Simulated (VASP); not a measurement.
# Si (P6_3/mmc) in VASP: notebook

Si is run at these levels: LDA; tasks: single point.

Program: VASP 6.6.1. These are calculated values, not measurements. Logs are shortened: lines on timing, memory, paths and dates and some standing lists are left out, and cuts for length are marked.

### 1 The cell of the first run

Symmetry: P6_3/mmc, No. 194, hexagonal system. Conventional cell: a = 3.790 Å, b = 3.790 Å, c = 6.269 Å, α = 90.00°, β = 90.00°, γ = 120.00°. Si (site symmetry 3m) has 4 Si at 2.33 to 2.34 Å within 3.1 Å.

### 2 Single point, LDA

Input file INCAR:

```
SYSTEM = Si
PREC = Accurate
ENCUT = 520
EDIFF = 1E-6
ISMEAR = 0
SIGMA = 0.01
LREAL = .FALSE.
LASPH = .TRUE.
NELM = 80
ALGO = Normal
ISIF = 2
LWAVE = .FALSE.
LCHARG = .FALSE.
GGA = CA
NBANDS = 16
```

Input file KPOINTS:

```
regular mesh
0
G
  12 12 6
  0 0 0
```

Input file POSCAR:

```
Si
1.0
    3.7896883395      0.0000000000      0.0000000000
   -1.8948441698      3.2819663744      0.0000000000
    0.0000000000      0.0000000000      6.2687949093
Si
4
Direct
    0.3333333333      0.6666666667      0.0630332895
    0.6666666667      0.3333333333      0.5630332895
    0.3333333333      0.6666666667      0.4369667105
    0.6666666667      0.3333333333      0.9369667105
```

Potentials or basis: VASP PAW LDA potentials, release 64 (Si).

The run is started by

```
cat potpaw_LDA.64/Si/POTCAR > POTCAR
mpirun -np 1 vasp_std > vasp.out
```

OUTCAR:

```text
SYSTEM = Si
   PREC = Accurate
   ENCUT = 520
   EDIFF = 1E-6
   ISMEAR = 0
   LREAL = .FALSE.
   LASPH = .TRUE.
   NELM = 80
   ISIF = 2
   GGA = CA

 ion  position               nearest neighbor table
   1  0.333  0.667  0.063-   4 2.33   4 2.33   4 2.33   3 2.34
   2  0.667  0.333  0.563-   3 2.33   3 2.33   3 2.33   4 2.34
   3  0.333  0.667  0.437-   2 2.33   2 2.33   2 2.33   1 2.34
   4  0.667  0.333  0.937-   1 2.33   1 2.33   1 2.33   2 2.34

  LATTYP: Found a hexagonal cell.
 ALAT       =     3.7896883395
 C/A-ratio  =     1.6541716225

  Lattice vectors:

 A1 = (   3.7896883395,   0.0000000000,   0.0000000000)
 A2 = (  -1.8948441698,   3.2819663744,   0.0000000000)
 A3 = (   0.0000000000,   0.0000000000,   6.2687949093)

Analysis of symmetry for initial positions (statically):
=====================================================================
 Subroutine PRICEL returns:
 Original cell was already a primitive cell.

 Routine SETGRP: Setting up the symmetry group for a
 hexagonal supercell.

 Subroutine GETGRP returns: Found 24 space group operations
 (whereof 12 operations were pure point group operations)
 out of a pool of 24 trial point group operations.

The static configuration has the point symmetry D_3d.
 The point group associated with its full space group is D_6h.

Analysis of symmetry for dynamics (positions and initial velocities):
=====================================================================
 Subroutine PRICEL returns:
 Original cell was already a primitive cell.

 Routine SETGRP: Setting up the symmetry group for a
 hexagonal supercell.

 Subroutine GETGRP returns: Found 24 space group operations
 (whereof 12 operations were pure point group operations)
 out of a pool of 24 trial point group operations.

The dynamic configuration has the point symmetry D_3d.
 The point group associated with its full space group is D_6h.

 Subroutine INISYM returns: Found 24 space group operations
 (whereof 12 operations are pure point group operations),
 and found     1 'primitive' translations

----------------------------------------------------------------------------------------

                                     Primitive cell

  volume of cell :      77.9689

  direct lattice vectors                    reciprocal lattice vectors
     3.789688340  0.000000000  0.000000000     0.263873942  0.152347691  0.000000000
    -1.894844170  3.281966374  0.000000000     0.000000000  0.304695383  0.000000000
     0.000000000  0.000000000  6.268794909     0.000000000  0.000000000  0.159520293

  length of vectors
     3.789688340  3.789688339  6.268794909     0.304695383  0.304695383  0.159520293

  position of ions in fractional coordinates (direct lattice)
     0.333333333  0.666666667  0.063033289
     0.666666667  0.333333333  0.563033289
     0.333333333  0.666666667  0.436966711
     0.666666667  0.333333333  0.936966711

  ion indices of the primitive-cell ions
   primitive index   ion index
                 1           1
                 2           2
                 3           3
                 4           4

----------------------------------------------------------------------------------------

 KPOINTS: regular mesh

Automatic generation of k-mesh.
 Grid dimensions read from file:
 generate k-points for:   12   12    6

 Generating k-lattice:

  Cartesian coordinates                     Fractional coordinates (reciprocal lattice)
     0.021989495  0.012695641  0.000000000     0.083333333  0.000000000  0.000000000
     0.000000000  0.025391282  0.000000000     0.000000000  0.083333333  0.000000000
     0.000000000  0.000000000  0.026586715     0.000000000  0.000000000  0.166666667

  Length of vectors
     0.025391282  0.025391282  0.026586715

  Shift w.r.t. Gamma in fractional coordinates (k-lattice)
     0.000000000  0.000000000  0.000000000

 Subroutine IBZKPT returns following result:
 ===========================================

 Found     76 irreducible k-points:

 Following reciprocal coordinates:
            Coordinates               Weight
  0.000000  0.000000  0.000000      1.000000
  0.083333  0.000000  0.000000      6.000000
  0.166667  0.000000  0.000000      6.000000
  0.250000  0.000000  0.000000      6.000000
  0.333333  0.000000  0.000000      6.000000
  0.416667  0.000000  0.000000      6.000000
[... 16 lines left out ...]
  0.250000  0.000000  0.166667     12.000000
  0.333333  0.000000  0.166667     12.000000
 [... further k-points ...]
   k-points           NKPTS =     76   k-points in BZ     NKDIM =     76   number of bands    NBANDS=     16
   number of dos      NEDOS =    301   number of ions     NIONS =      4
   total plane-waves  NPLWV =  37632
   dimension x,y,z NGX =    28 NGY =   28 NGZ =   48
   dimension x,y,z NGXF=    56 NGYF=   56 NGZF=   96
   ions per type =               4
   NGX,Y,Z   is equivalent  to a cutoff of  12.28, 12.28, 12.73 a.u.
   NGXF,Y,Z  is equivalent  to a cutoff of  24.57, 24.57, 25.46 a.u.
 SYSTEM =  Si
   PREC   = accura    normal or accurate (medium, high low for compatibility)
   ISTART =      0    job   : 0-new  1-cont  2-samecut
   ICHARG =      2    charge: 1-file 2-atom 10-const
   ISPIN  =      1    spin polarized calculation?
   LNONCOLLINEAR =      F non collinear calculations
   LSORBIT =      F    spin-orbit coupling
   LASPH  =      T    aspherical Exc in radial PAW
   ENCUT  =  520.0 eV  38.22 Ry    6.18 a.u.   7.05  7.05 11.66*2*pi/ulx,y,z
   NELM   =     80;   NELMIN=  2; NELMDL= -5     # of ELM steps
   EDIFF  = 0.1E-05   stopping-criterion for ELM
   LREAL  =      F    real-space projection
   EDIFFG = 0.1E-04   stopping-criterion for IOM
   NSW    =      0    number of steps for IOM
   IBRION =     -1    ionic relax: 0-MD 1-quasi-New 2-CG
   NFREE  =      0    steps in history (QN), initial steepest desc. (CG)
   ISIF   =      2    stress and relaxation
   ISYM   =      2    0-nonsym 1-usesym 2-fastsym
   POTIM  = 0.5000    time-step for ionic-motion
   TEBEG  =    0.0;   TEEND  =   0.0 temperature during run
   PSTRESS=    0.0 pullay stress
   NELECT =      16.0000    total number of electrons
   NUPDOWN=      -1.0000    fix difference up-down
   EMIN   =  10.00;   EMAX   =-10.00  energy-range for DOS
   EFERMI =   0.00;   METHOD = LEGACY
[... 43 lines left out ...]
      2      -3.7461      2.00000
      3      -1.0914      2.00000
      4       4.7554      2.00000
      5       4.7554      2.00000
      6       5.9405      2.00000
[... 8 lines left out ...]
     15      10.4774      0.00000
     16      12.1965      0.00000

 k-point     2 :       0.0833    0.0000    0.0000
  band No.  band energies     occupation
      1      -6.0281      2.00000
      2      -3.6616      2.00000
      3      -1.0426      2.00000
      4       4.0435      2.00000
      5       4.5775      2.00000
      6       5.6947      2.00000
[... 8 lines left out ...]
     15      10.8174      0.00000
     16      11.6526      0.00000

 k-point     3 :       0.1667    0.0000    0.0000
  band No.  band energies     occupation
      1      -5.7806      2.00000
      2      -3.4096      2.00000
      3      -0.9218      2.00000
      4       2.8152      2.00000
      5       4.1858      2.00000
      6       4.4571      2.00000
[... 8 lines left out ...]
     15      11.6367      0.00000
     16      11.9072      0.00000

 k-point     4 :       0.2500    0.0000    0.0000
  band No.  band energies     occupation
      1      -5.3763      2.00000
      2      -2.9966      2.00000
      3      -0.8510      2.00000
      4       1.7292      2.00000
      5       3.1255      2.00000
      6       3.7757      2.00000
[... 8 lines left out ...]
     15      12.3096      0.00000
     16      12.8106      0.00000

 k-point     5 :       0.3333    0.0000    0.0000
  band No.  band energies     occupation
      1      -4.8350      2.00000
      2      -2.4393      2.00000
      3      -1.1461      2.00000
      4       1.2113      2.00000
      5       1.8663      2.00000
      6       3.4460      2.00000
[... 8 lines left out ...]
     15      13.2827      0.00000
     16      13.4012      0.00000

 k-point     6 :       0.4167    0.0000    0.0000
  band No.  band energies     occupation
      1      -4.2216      2.00000
      2      -1.8348      2.00000
      3      -1.7978      2.00000
      4       0.7903      2.00000
      5       1.3157      2.00000
      6       3.2375      2.00000
[... 8 lines left out ...]
     15      12.8792      0.00000
     16      14.1932      0.00000

 k-point     7 :       0.5000    0.0000    0.0000
  band No.  band energies     occupation
      1      -3.8487      2.00000
      2      -2.2744      2.00000
      3      -1.3957      2.00000
      4       0.2416      2.00000
      5       1.4826      2.00000
      6       3.1665      2.00000
[... 8 lines left out ...]
     15      12.7230      0.00000
     16      14.3526      0.00000

 k-point     8 :       0.0833    0.0833    0.0000
  band No.  band energies     occupation
      1      -5.8627      2.00000
      2      -3.4933      2.00000
      3      -0.9568      2.00000
      4       3.2011      2.00000
      5       4.1752      2.00000
      6       4.8530      2.00000
[... 8 lines left out ...]
     15      11.1430      0.00000
     16      11.7098      0.00000

 k-point     9 :       0.1667    0.0833    0.0000
  band No.  band energies     occupation
      1      -5.5363      2.00000
      2      -3.1604      2.00000
      3      -0.8503      2.00000
      4       2.1703      2.00000
      5       3.6135      2.00000
      6       3.6800      2.00000
[... 8 lines left out ...]
     15      11.4937      0.00000
     16      11.9912      0.00000
[... 172 lines left out ...]
 k-point    19 :       0.3333    0.3333    0.0000
  band No.  band energies     occupation
      1      -2.8572      2.00000
      2      -2.8572      2.00000
      3      -0.3330      2.00000
      4      -0.3330      2.00000
      5       0.9124      2.00000
      6       2.5953      2.00000
[... 8 lines left out ...]
     15      12.1420      0.00000
     16      12.1420      0.00000

 k-point    20 :       0.0000    0.0000    0.1667
  band No.  band energies     occupation
      1      -6.0191      2.00000
      2      -4.0869      2.00000
      3      -0.5783      2.00000
      4       4.8266      2.00000
      5       4.8266      2.00000
      6       5.0717      2.00000
[... 8 lines left out ...]
     15      10.3605      0.00000
     16      12.4743      0.00000

 k-point    21 :       0.0833    0.0000    0.1667
  band No.  band energies     occupation
      1      -5.9360      2.00000
      2      -4.0038      2.00000
      3      -0.5311      2.00000
      4       4.1234      2.00000
      5       4.6497      2.00000
      6       4.9090      2.00000
[... 8 lines left out ...]
     15      10.8148      0.00000
     16      12.0531      0.00000

 k-point    22 :       0.1667    0.0000    0.1667
  band No.  band energies     occupation
      1      -5.6888      2.00000
      2      -3.7568      2.00000
      3      -0.4199      2.00000
      4       2.9128      2.00000
      5       4.0314      2.00000
      6       4.2597      2.00000
[... 8 lines left out ...]
     15      11.4048      0.00000
     16      12.0833      0.00000

 k-point    23 :       0.2500    0.0000    0.1667
  band No.  band energies     occupation
      1      -5.2852      2.00000
      2      -3.3553      2.00000
      3      -0.3954      2.00000
      4       1.8826      2.00000
      5       2.7804      2.00000
      6       3.8509      2.00000
[... 8 lines left out ...]
     15      12.3863      0.00000
     16      12.6498      0.00000

 k-point    24 :       0.3333    0.0000    0.1667
  band No.  band energies     occupation
      1      -4.7451      2.00000
      2      -2.8285      2.00000
      3      -0.8023      2.00000
      4       1.4726      2.00000
      5       1.5830      2.00000
      6       3.5220      2.00000
[... 8 lines left out ...]
     15      13.4476      0.00000
     16      13.5263      0.00000

 [... further k-points ...]
[... 5 lines left out ...]
  --------------------------------------------------------------------------------------
  -------------------------------------------------------------------------------------
  Total        0.4920998      0.4920998      0.5015983     -0.0000000      0.0000000      0.0000000
  in kB       10.1121160     10.1121160     10.3073008     -0.0000000      0.0000000      0.0000000
  external PRESSURE =      10.1771776 kB  Pullay stress =       0.0000000 kB

 VOLUME and BASIS-vectors are now :
 -----------------------------------------------------------------------------
  energy-cutoff  :      520.00
  volume of cell :       77.97
      direct lattice vectors                 reciprocal lattice vectors
     3.789688340  0.000000000  0.000000000     0.263873942  0.152347691  0.000000000
    -1.894844170  3.281966374  0.000000000     0.000000000  0.304695383  0.000000000
     0.000000000  0.000000000  6.268794909     0.000000000  0.000000000  0.159520293

 POSITION                                       TOTAL-FORCE (eV/Angst)
 -----------------------------------------------------------------------------------
     -0.00000      2.18798      0.39514        -0.000000     -0.000000      0.005685
      1.89484      1.09399      3.52954         0.000000      0.000000      0.005685
     -0.00000      2.18798      2.73925        -0.000000     -0.000000     -0.005685
      1.89484      1.09399      5.87365         0.000000      0.000000     -0.005685
 -----------------------------------------------------------------------------------
    total drift:                               -0.000000      0.000000     -0.000000

  FREE ENERGIE OF THE ION-ELECTRON SYSTEM (eV)
  ---------------------------------------------------
  free  energy   TOTEN  =       -23.7977590127 eV

  energy  without entropy=      -23.7977590127  energy(sigma->0) =      -23.79775901
```

Run time: 87 s. Hardware: 1 thread of AMD EPYC 7R13 (Zen 3), shared host; peak memory 0.16 GiB.

Results:

- Free energy: -23.7978 eV
- Pressure: 1.0 GPa
- Largest force: 0.006 eV/Å
- Band gap on the k mesh: 0.25 eV, indirect (least direct gap 1.02 eV)

Forces in eV/Å, atoms in the order of the input:
```
Si   0.000  0.000  0.006
Si   0.000  0.000  0.006
Si   0.000  0.000 -0.006
Si   0.000  0.000 -0.006
```

Levels at points of the mesh, in eV from the valence-band top:
```
           k point  band 6  band 7  band 8  band 9  band 10  band 11
(0.00, 0.00, 0.00)   -0.37    0.00    0.00    1.02     1.94     1.94
(0.50, 0.00, 0.00)   -3.15   -3.14   -1.48    0.25     2.30     2.86
(0.00, 0.00, 0.50)   -0.95   -0.95   -0.95    1.81     1.81     2.93
(0.50, 0.00, 0.50)   -2.53   -2.50   -2.50    0.80     0.80     1.53
```

### 3 Single point, LDA

This run uses another cell than the first one, of 19.88 Å³/atom, 1.020 times its volume.

Input file INCAR:

```
SYSTEM = Si
PREC = Accurate ; ENCUT = 520
EDIFF = 1E-6 ; ISMEAR = 0
SIGMA = 0.01 ; LREAL = .False.
LASPH = .True. ; NELM = 100
ALGO = Normal ; ISIF = 2
LWAVE = .False. ; LCHARG = .False.
NBANDS = 16
```

Input file KPOINTS:

```
regular mesh
0
Gamma
  12 12 6
  0 0 0
```

Input file POSCAR:

```
Si
1.0
    3.8145386214      0.0000000000      0.0000000000
   -1.9072693107      3.3034873498      0.0000000000
    0.0000000000      0.0000000000      6.3099015404
Si
4
Direct
    0.3333333333      0.6666666667      0.0630332895
    0.6666666667      0.3333333333      0.5630332895
    0.3333333333      0.6666666667      0.4369667105
    0.6666666667      0.3333333333      0.9369667105
```

Potentials or basis: VASP PAW LDA potentials, release 64 (Si).

The run is started by

```
cat potpaw_LDA.64/Si/POTCAR > POTCAR
mpirun -np 1 vasp_std > vasp.out
```

Run time: 89 s. Hardware: 1 thread of AMD EPYC 7R13 (Zen 3), shared host; peak memory 0.16 GiB.

Results (log left out):

```
Free energy            : -23.7984 eV
Pressure               : -0.9 GPa
Largest force          : 0.003 eV/Å
Band gap on the k mesh : 0.29 eV, indirect (least direct gap 0.97 eV)
```

Forces on the atoms (eV/Å):
```
Si   0.000  0.000 -0.003
Si   0.000  0.000 -0.003
Si   0.000  0.000  0.003
Si   0.000  0.000  0.003
```

Levels at points of the mesh, in eV from the valence-band top:
| k point | band 5 | band 6 | band 7 | band 8 | band 9 | band 10 | band 11 | band 12 |
| --- | --- | --- | --- | --- | --- | --- | --- | --- |
| (0.00, 0.00, 0.00) | -1.53 | -0.36 | 0.00 | 0.00 | 0.97 | 1.96 | 1.96 | 2.29 |
| (0.50, 0.00, 0.00) | -4.74 | -3.09 | -3.06 | -1.45 | 0.29 | 2.28 | 2.88 | 3.06 |
| (0.00, 0.00, 0.50) | -0.93 | -0.93 | -0.93 | -0.93 | 1.75 | 1.75 | 2.94 | 2.94 |
| (0.50, 0.00, 0.50) | -2.49 | -2.49 | -2.45 | -2.45 | 0.80 | 0.80 | 1.57 | 1.57 |

A k mesh can miss the band edges.

### 4 Single point, LDA

This run uses another cell than the first one, of 16.45 Å³/atom, 0.844 times its volume.

Input file INCAR:

```
SYSTEM = Si
  PREC = Accurate
  ENCUT = 520
  EDIFF = 1E-6
  ISMEAR = 0
  SIGMA = 0.1
  LREAL = .FALSE.
  LASPH = .TRUE.
  NELM = 80
  ALGO = Normal
  ISIF = 2
  LWAVE = .FALSE.
  LCHARG = .TRUE.
  GGA = CA
  LELF = .TRUE.
  LVHAR = .TRUE.
  NBANDS = 16
```

Input file KPOINTS:

```
Automatic mesh
0
G
  12 12 8
  0 0 0
```

Input file POSCAR:

```
Si
1.0
    3.5726697338      0.0000000000      0.0000000000
   -1.7863348669      3.0940227488      0.0000000000
    0.0000000000      0.0000000000      5.9517591413
Si
4
Direct
    0.3333333333      0.6666666667      0.0642229330
    0.6666666667      0.3333333333      0.5642229330
    0.3333333333      0.6666666667      0.4357770670
    0.6666666667      0.3333333333      0.9357770670
```

The run is started by

```
cat potpaw_LDA.64/Si/POTCAR > POTCAR
mpirun -np 1 vasp_std > vasp.out
```

Run time: 1.9 min. Hardware: 1 thread of AMD EPYC 7R13 (Zen 3), shared host; peak memory 0.16 GiB.

Results (log left out):

| Property | Result |
| --- | --- |
| Free energy | -22.9224 eV |
| Pressure | 25.1 GPa |
| Band gap on the k mesh | zero (band 8 reaches 8.38 eV, above the bottom of band 9 at 8.16 eV) |

Forces in eV/Å, atoms in the order of the input:
```
Si   0.000  0.000  0.003
Si   0.000  0.000  0.003
Si   0.000  0.000 -0.003
Si   0.000  0.000 -0.003
```

Levels at points of the mesh, in eV from the Fermi level:
```csv
k point,band 5,band 6,band 7,band 8,band 9,band 10,band 11,band 12
"(0.00, 0.00, 0.00)",-1.67,-0.49,0.16,0.16,1.67,1.93,1.93,2.40
"(0.50, 0.00, 0.00)",-5.62,-3.79,-3.55,-1.58,-0.03,2.53,2.66,2.91
"(0.00, 0.00, 0.50)",-0.97,-0.97,-0.97,-0.97,2.40,2.40,2.99,2.99
"(0.50, 0.00, 0.50)",-2.86,-2.86,-2.80,-2.80,0.82,0.82,1.23,1.23
```

### 5 The runs side by side

```tsv
cell	k mesh	smearing	gap on the mesh (eV)	pressure (GPa)
a = 3.790, b = 3.790, c = 6.269 Å, angles 90.0, 90.0, 120.0°, 4 atoms	12 × 12 × 6	gaussian 0.01 eV	0.25	1.0
a = 3.815, b = 3.815, c = 6.310 Å, angles 90.0, 90.0, 120.0°, 4 atoms	12 × 12 × 6	gaussian 0.01 eV	0.29	-0.9
a = 3.573, b = 3.573, c = 5.952 Å, angles 90.0, 90.0, 120.0°, 4 atoms	12 × 12 × 8	gaussian 0.1 eV	none	25.1
```

Alike in all rows: task single point; level LDA; potentials or basis VASP PAW LDA potentials, release 64 (Si); no spin polarisation; cutoff (eV) 520.

Total energies depend on the potentials used, so only differences within one code and one set of settings carry meaning.
